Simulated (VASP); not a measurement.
# LaRh3C (Pm-3m) in VASP: a series of runs

The runs below take LaRh3C through single point, with PBEsol.

All numbers are computed with VASP 6.6.1; they aren't measurements. Logs are shortened: lines on timing, memory, paths and dates and some standing lists are left out, and cuts for length are marked.

## (1) The cell of the first run

Symmetry: Pm-3m, No. 221, cubic system. The conventional cell has a = 4.150 Å, b = 4.150 Å, c = 4.150 Å, α = 90.00°, β = 90.00°, γ = 90.00°. Within 3.9 Å of La (site symmetry m-3m) lie 12 Rh at 2.93 Å and 8 C at 3.59 Å. Within 2.7 Å of Rh (site symmetry 4/mmm) lie 2 C at 2.07 Å. C (site symmetry m-3m) has 6 Rh at 2.07 Å within 2.7 Å.

## (2) Single point, PBEsol

INCAR reads:

```
PREC = Accurate
ENCUT = 520
EDIFF = 1E-6
ISMEAR = -1
SIGMA = 0.1
LREAL = False
LASPH = True
NELM = 100
ALGO = Normal
ISIF = 2
LWAVE = False
LCHARG = False
GGA = PS
NBANDS = 38
```

KPOINTS reads:

```
regular mesh
0
Gamma
  6 6 6
```

POSCAR reads:

```
LaRh3C
1.0
    4.1499781661      0.0000000000      0.0000000000
    0.0000000000      4.1499781661      0.0000000000
    0.0000000000      0.0000000000      4.1499781661
La Rh C
1 3 1
Direct
    0.5000000000      0.5000000000      0.5000000000
    0.5000000000      0.0000000000      0.0000000000
    0.0000000000      0.5000000000      0.0000000000
    0.0000000000      0.0000000000      0.5000000000
    0.0000000000      0.0000000000      0.0000000000
```

Potentials or basis: VASP PAW PBE potentials, release 64 (La, Rh_pv, C).

Started as:

```console
cat potpaw_PBE.64/La/POTCAR potpaw_PBE.64/Rh_pv/POTCAR potpaw_PBE.64/C/POTCAR > POTCAR
mpirun -np 1 vasp_std > vasp.out
```

OUTCAR:

```text
PREC = Accurate
   ENCUT = 520
   EDIFF = 1E-6
   ISMEAR = -1
   LREAL = False
   LASPH = True
   NELM = 100
   ISIF = 2
   GGA = PS

 ion  position               nearest neighbor table
   1  0.500  0.500  0.500-   2 2.93   3 2.93   4 2.93   2 2.93   3 2.93   2 2.93   4 2.93   2 2.93
                             3 2.93   4 2.93   3 2.93   4 2.93
   2  0.500  0.000  0.000-   5 2.07   5 2.07   4 2.93   1 2.93   1 2.93   4 2.93   1 2.93   3 2.93
                             1 2.93   3 2.93   4 2.93   3 2.93   4 2.93   3 2.93
   3  0.000  0.500  0.000-   5 2.07   5 2.07   4 2.93   1 2.93   1 2.93   4 2.93   2 2.93   4 2.93
                             2 2.93   4 2.93   1 2.93   2 2.93   1 2.93   2 2.93
   4  0.000  0.000  0.500-   5 2.07   5 2.07   3 2.93   1 2.93   2 2.93   3 2.93   2 2.93   1 2.93
                             3 2.93   3 2.93   1 2.93   2 2.93   2 2.93   1 2.93
   5  0.000  0.000  0.000-   2 2.07   3 2.07   4 2.07   4 2.07   3 2.07   2 2.07

  LATTYP: Found a simple cubic cell.
 ALAT       =     4.1499781661

  Lattice vectors:

 A1 = (   4.1499781661,   0.0000000000,   0.0000000000)
 A2 = (   0.0000000000,   4.1499781661,   0.0000000000)
 A3 = (   0.0000000000,   0.0000000000,   4.1499781661)

Analysis of symmetry for initial positions (statically):
=====================================================================
 Subroutine PRICEL returns:
 Original cell was already a primitive cell.

 Routine SETGRP: Setting up the symmetry group for a
 simple cubic supercell.

 Subroutine GETGRP returns: Found 48 space group operations
 (whereof 48 operations were pure point group operations)
 out of a pool of 48 trial point group operations.

The static configuration has the point symmetry O_h .

Analysis of symmetry for dynamics (positions and initial velocities):
=====================================================================
 Subroutine PRICEL returns:
 Original cell was already a primitive cell.

 Routine SETGRP: Setting up the symmetry group for a
 simple cubic supercell.

 Subroutine GETGRP returns: Found 48 space group operations
 (whereof 48 operations were pure point group operations)
 out of a pool of 48 trial point group operations.

The dynamic configuration has the point symmetry O_h .

 Subroutine INISYM returns: Found 48 space group operations
 (whereof 48 operations are pure point group operations),
 and found     1 'primitive' translations

----------------------------------------------------------------------------------------

[... 94 lines left out ...]
   LREAL  =      F    real-space projection
   EDIFFG = 0.1E-04   stopping-criterion for IOM
   NSW    =      0    number of steps for IOM
   IBRION =     -1    ionic relax: 0-MD 1-quasi-New 2-CG
   NFREE  =      0    steps in history (QN), initial steepest desc. (CG)
   ISIF   =      2    stress and relaxation
   ISYM   =      2    0-nonsym 1-usesym 2-fastsym
   POTIM  = 0.5000    time-step for ionic-motion
   TEBEG  =    0.0;   TEEND  =   0.0 temperature during run
   PSTRESS=    0.0 pullay stress
   NELECT =      60.0000    total number of electrons
   NUPDOWN=      -1.0000    fix difference up-down
   EMIN   =  10.00;   EMAX   =-10.00  energy-range for DOS
   EFERMI =   0.00;   METHOD = LEGACY
   ISMEAR =    -1;   SIGMA  =   0.10  broadening in eV -4-tet -1-fermi 0-gaus
   EFERMI_NEDOS =   21; number of points for ismear=-14 and -15
   IALGO  =     38    algorithm
   IMIX   =      4    mixing-type and parameters
     AMIX     =   0.40;   BMIX     =  1.00
     AMIX_MAG =   1.60;   BMIX_MAG =  1.00
  volume/ion in A,a.u.               =      14.29        96.46
  Fermi-wavevector in a.u.,A,eV,Ry     =   1.544351  2.918401 32.450181  2.385021
  Thomas-Fermi vector in A             =   2.649885
   LORBIT       =      0    0 simple, 1 ext, 2 COOP (PROOUT), +10 PAW based schemes
   GGA     = PS    functional components
   LHFCALC =     F    Hartree Fock is set to
   AEXX    =    0.0000 exact exchange contribution
   IVDW    =     0    specifies the selected vdW correction
   LEPSILON=     F    determine dielectric tensor
   LRPA    =     F    only Hartree local field effects (RPA)
 non-spin polarized calculation
  energy-cutoff  :      520.00
  volume of cell :       71.47
 maximum number of plane-waves:      1956
 NGX is ok and might be reduce to    32
   NGX = 15   NGY = 15   NGZ = 15

 number of electron      60.0000027 magnetization

 Free energy of the ion-electron system (eV)
  ---------------------------------------------------
  ext. energy  EPLUGINS =         0.00000000
  ---------------------------------------------------
  free energy    TOTEN  =       -41.32949877 eV

  energy without entropy =      -41.29092940  energy(sigma->0) =      -41.31021409

 E-fermi :  11.9980     XC(G=0): -13.2041

 val. band max:       11.8240934353   @ k =   0.1667   0.0000   0.0000
 cond. band min:      12.1150437709   @ k =   0.3333   0.0000   0.0000
 fundamental gap:      0.2909503356
 Fermi energy:        11.9980247721

 k-point     1 :       0.0000    0.0000    0.0000
  band No.  band energies     occupation
      1     -34.9909      2.00000
      2     -34.9909      2.00000
      3     -34.9909      2.00000
      4     -34.4328      2.00000
      5     -34.4328      2.00000
      6     -34.4328      2.00000
[... 809 lines left out ...]
     37      15.3104      0.00000
     38      15.3104      0.00000

------------------------ aborting loop because EDIFF is reached ----------------------------------------

  FORCE on cell =-STRESS in cart. coord.  units (eV):
  Direction    XX          YY          ZZ          XY          YZ          ZX
  --------------------------------------------------------------------------------------
  -------------------------------------------------------------------------------------
  Total        3.2513213      3.2513213      3.2513213      0.0000000      0.0000000      0.0000000
  in kB       72.8841415     72.8841415     72.8841415      0.0000000      0.0000000      0.0000000
  external PRESSURE =      72.8841415 kB  Pullay stress =       0.0000000 kB

 VOLUME and BASIS-vectors are now :
 -----------------------------------------------------------------------------
  energy-cutoff  :      520.00
  volume of cell :       71.47
      direct lattice vectors                 reciprocal lattice vectors
     4.149978166  0.000000000  0.000000000     0.240965123  0.000000000  0.000000000
     0.000000000  4.149978166  0.000000000     0.000000000  0.240965123  0.000000000
     0.000000000  0.000000000  4.149978166     0.000000000  0.000000000  0.240965123

 POSITION                                       TOTAL-FORCE (eV/Angst)
 -----------------------------------------------------------------------------------
      2.07499      2.07499      2.07499         0.000000      0.000000      0.000000
      2.07499      0.00000      0.00000         0.000000      0.000000      0.000000
      0.00000      2.07499      0.00000         0.000000      0.000000      0.000000
      0.00000      0.00000      2.07499         0.000000      0.000000      0.000000
      0.00000      0.00000      0.00000         0.000000      0.000000      0.000000
 -----------------------------------------------------------------------------------
    total drift:                                0.000000      0.000000     -0.000000

  FREE ENERGIE OF THE ION-ELECTRON SYSTEM (eV)
  ---------------------------------------------------
  free  energy   TOTEN  =       -41.3294987725 eV

  energy  without entropy=      -41.2909294024  energy(sigma->0) =      -41.31021409
```

Wall time 83 s (1 thread of Intel Xeon Platinum 8375C at 2.90GHz (Ice Lake), shared host); peak memory 0.21 GiB.

What came out:

```yaml
Free_energy: -41.3295 eV
Pressure: 7.3 GPa
Band_gap_on_the_k_mesh: zero (bands 30 and 31 overlap by 1.68 eV)
```

Levels at points of the mesh, in eV from the Fermi level:
```csv
k point,band 26,band 27,band 28,band 29,band 30,band 31,band 32,band 33,band 34,band 35
"(0.00, 0.00, 0.00)",-2.60,-1.95,-1.95,-0.32,-0.31,-0.31,-0.31,2.98,2.98,2.98
"(0.50, 0.00, 0.00)",-1.79,-1.79,-1.58,-1.42,-0.31,0.26,0.26,2.30,2.30,2.83
"(0.50, 0.50, 0.00)",-2.22,-2.12,-1.82,-1.81,-1.19,1.01,1.01,1.39,2.25,2.78
"(0.50, 0.50, 0.50)",-2.06,-0.49,-0.49,-0.49,1.37,1.37,1.37,2.33,2.33,2.33
```

Caveat: the cell stands under pressure; the PAW data sets were made with another functional, which shifts forces and pressure a little; spin-orbit coupling is left out, which moves the levels of the heavy elements.

## (3) Single point, PBEsol

This run uses another cell than the first one, of 14.71 Å³/atom.

INCAR reads:

```
PREC = Accurate
ENCUT = 520
EDIFF = 1E-6
ISMEAR = -1
SIGMA = 0.1
LREAL = F
LASPH = T
NELM = 80
ALGO = Normal
ISIF = 2
LWAVE = F
LCHARG = F
GGA = PS
NBANDS = 38
```

KPOINTS is that of step 2.

POSCAR, as its differences from that of step 2:

```diff
@@ -2,5 +2,5 @@
 1.0
-    4.1499781661      0.0000000000      0.0000000000
-    0.0000000000      4.1499781661      0.0000000000
-    0.0000000000      0.0000000000      4.1499781661
+    4.1896932890      0.0000000000      0.0000000000
+    0.0000000000      4.1896932890      0.0000000000
+    0.0000000000      0.0000000000      4.1896932890
 La Rh C
```

Potentials or basis: VASP PAW PBE potentials, release 64 (La, Rh_pv, C).

Started as:

```console
cat potpaw_PBE.64/La/POTCAR potpaw_PBE.64/Rh_pv/POTCAR potpaw_PBE.64/C/POTCAR > POTCAR
mpirun -np 1 vasp_std > vasp.out
```

Run time: 83 s. Hardware: 1 thread of Intel Xeon Platinum 8375C at 2.90GHz (Ice Lake), shared host; peak memory 0.22 GiB.

Results (log left out):

| Quantity | Value |
| --- | --- |
| Free energy | -41.3830 eV |
| Pressure | 1.0 GPa |
| Band gap on the k mesh | zero (bands 30 and 31 overlap by 1.63 eV) |

Levels at points of the mesh, in eV from the Fermi level:
| k point | band 26 | band 27 | band 28 | band 29 | band 30 | band 31 | band 32 | band 33 | band 34 | band 35 |
| --- | --- | --- | --- | --- | --- | --- | --- | --- | --- | --- |
| (0.00, 0.00, 0.00) | -2.48 | -1.87 | -1.87 | -0.30 | -0.30 | -0.30 | -0.30 | 2.94 | 2.94 | 2.94 |
| (0.50, 0.00, 0.00) | -1.71 | -1.71 | -1.57 | -1.35 | -0.30 | 0.27 | 0.27 | 2.32 | 2.32 | 2.78 |
| (0.50, 0.50, 0.00) | -2.17 | -2.01 | -1.73 | -1.73 | -1.12 | 0.96 | 0.96 | 1.37 | 2.17 | 2.76 |
| (0.50, 0.50, 0.50) | -1.96 | -0.47 | -0.47 | -0.47 | 1.32 | 1.32 | 1.32 | 2.27 | 2.27 | 2.27 |

Caveat: the PAW data sets were made with another functional, which shifts forces and pressure a little; spin-orbit coupling is left out, which moves the levels of the heavy elements.

## (4) Single point, PBEsol

This run uses another cell than the first one, of 15.12 Å³/atom.

INCAR reads:

```
SYSTEM = LaRh3C
ALGO = Normal
EDIFF = 1E-7
ENCUT = 520
GGA = PS
ISIF = 2
ISMEAR = -1
LASPH = .True.
LCHARG = .False.
LREAL = .False.
LWAVE = .False.
NBANDS = 38
NELM = 60
PREC = Accurate
SIGMA = 0.1
```

KPOINTS reads:

```
k-points
0
Gamma
  6 6 6
  0 0 0
```

POSCAR, as its differences from that of step 3:

```diff
@@ -2,5 +2,5 @@
 1.0
-    4.1896932890      0.0000000000      0.0000000000
-    0.0000000000      4.1896932890      0.0000000000
-    0.0000000000      0.0000000000      4.1896932890
+    4.2286694183      0.0000000000      0.0000000000
+    0.0000000000      4.2286694183      0.0000000000
+    0.0000000000      0.0000000000      4.2286694183
 La Rh C
```

Started as:

```console
cat potpaw_PBE.64/La/POTCAR potpaw_PBE.64/Rh_pv/POTCAR potpaw_PBE.64/C/POTCAR > POTCAR
mpirun -np 1 vasp_std > vasp.out
```

It took 87 s on 1 thread of Intel Xeon Platinum 8375C at 2.90GHz (Ice Lake), shared host; peak memory 0.22 GiB.

The run converged. Its results:

```yaml
Free_energy: -41.3608 eV
Pressure: -4.4 GPa
Band_gap_on_the_k_mesh: zero (bands 30 and 31 overlap by 1.57 eV)
```

Levels at points of the mesh, in eV from the Fermi level:
| k point | band 26 | band 27 | band 28 | band 29 | band 30 | band 31 | band 32 | band 33 | band 34 | band 35 |
| --- | --- | --- | --- | --- | --- | --- | --- | --- | --- | --- |
| (0.00, 0.00, 0.00) | -2.36 | -1.79 | -1.79 | -0.29 | -0.29 | -0.29 | -0.28 | 2.90 | 2.90 | 2.90 |
| (0.50, 0.00, 0.00) | -1.64 | -1.64 | -1.56 | -1.28 | -0.29 | 0.28 | 0.28 | 2.33 | 2.33 | 2.74 |
| (0.50, 0.50, 0.00) | -2.12 | -1.91 | -1.65 | -1.64 | -1.05 | 0.91 | 0.91 | 1.35 | 2.09 | 2.73 |
| (0.50, 0.50, 0.50) | -1.87 | -0.44 | -0.44 | -0.44 | 1.28 | 1.28 | 1.28 | 2.22 | 2.22 | 2.22 |

Caveat: the cell stands under tension; the PAW data sets were made with another functional, which shifts forces and pressure a little; spin-orbit coupling is left out, which moves the levels of the heavy elements.

## (5) The runs side by side

```tsv
cell	gap on the mesh (eV)	pressure (GPa)
a = 4.150 Å, 5 atoms	none	7.3
a = 4.190 Å, 5 atoms	none	1.0
a = 4.229 Å, 5 atoms	none	-4.4
```

Alike in all rows: task single point; level PBEsol; potentials or basis VASP PAW PBE potentials, release 64 (La, Rh_pv, C); no spin polarisation; k mesh 6 × 6 × 6; cutoff (eV) 520; smearing fermi-dirac 0.1 eV.

Caveats: the PAW data sets were made with another functional, which shifts forces and pressure a little; spin-orbit coupling is left out, which moves the levels of the heavy elements; the cell stands under pressure (at least some runs); the cell stands under tension (at least some runs).

Absolute energies hang on the potentials; compare differences alone.
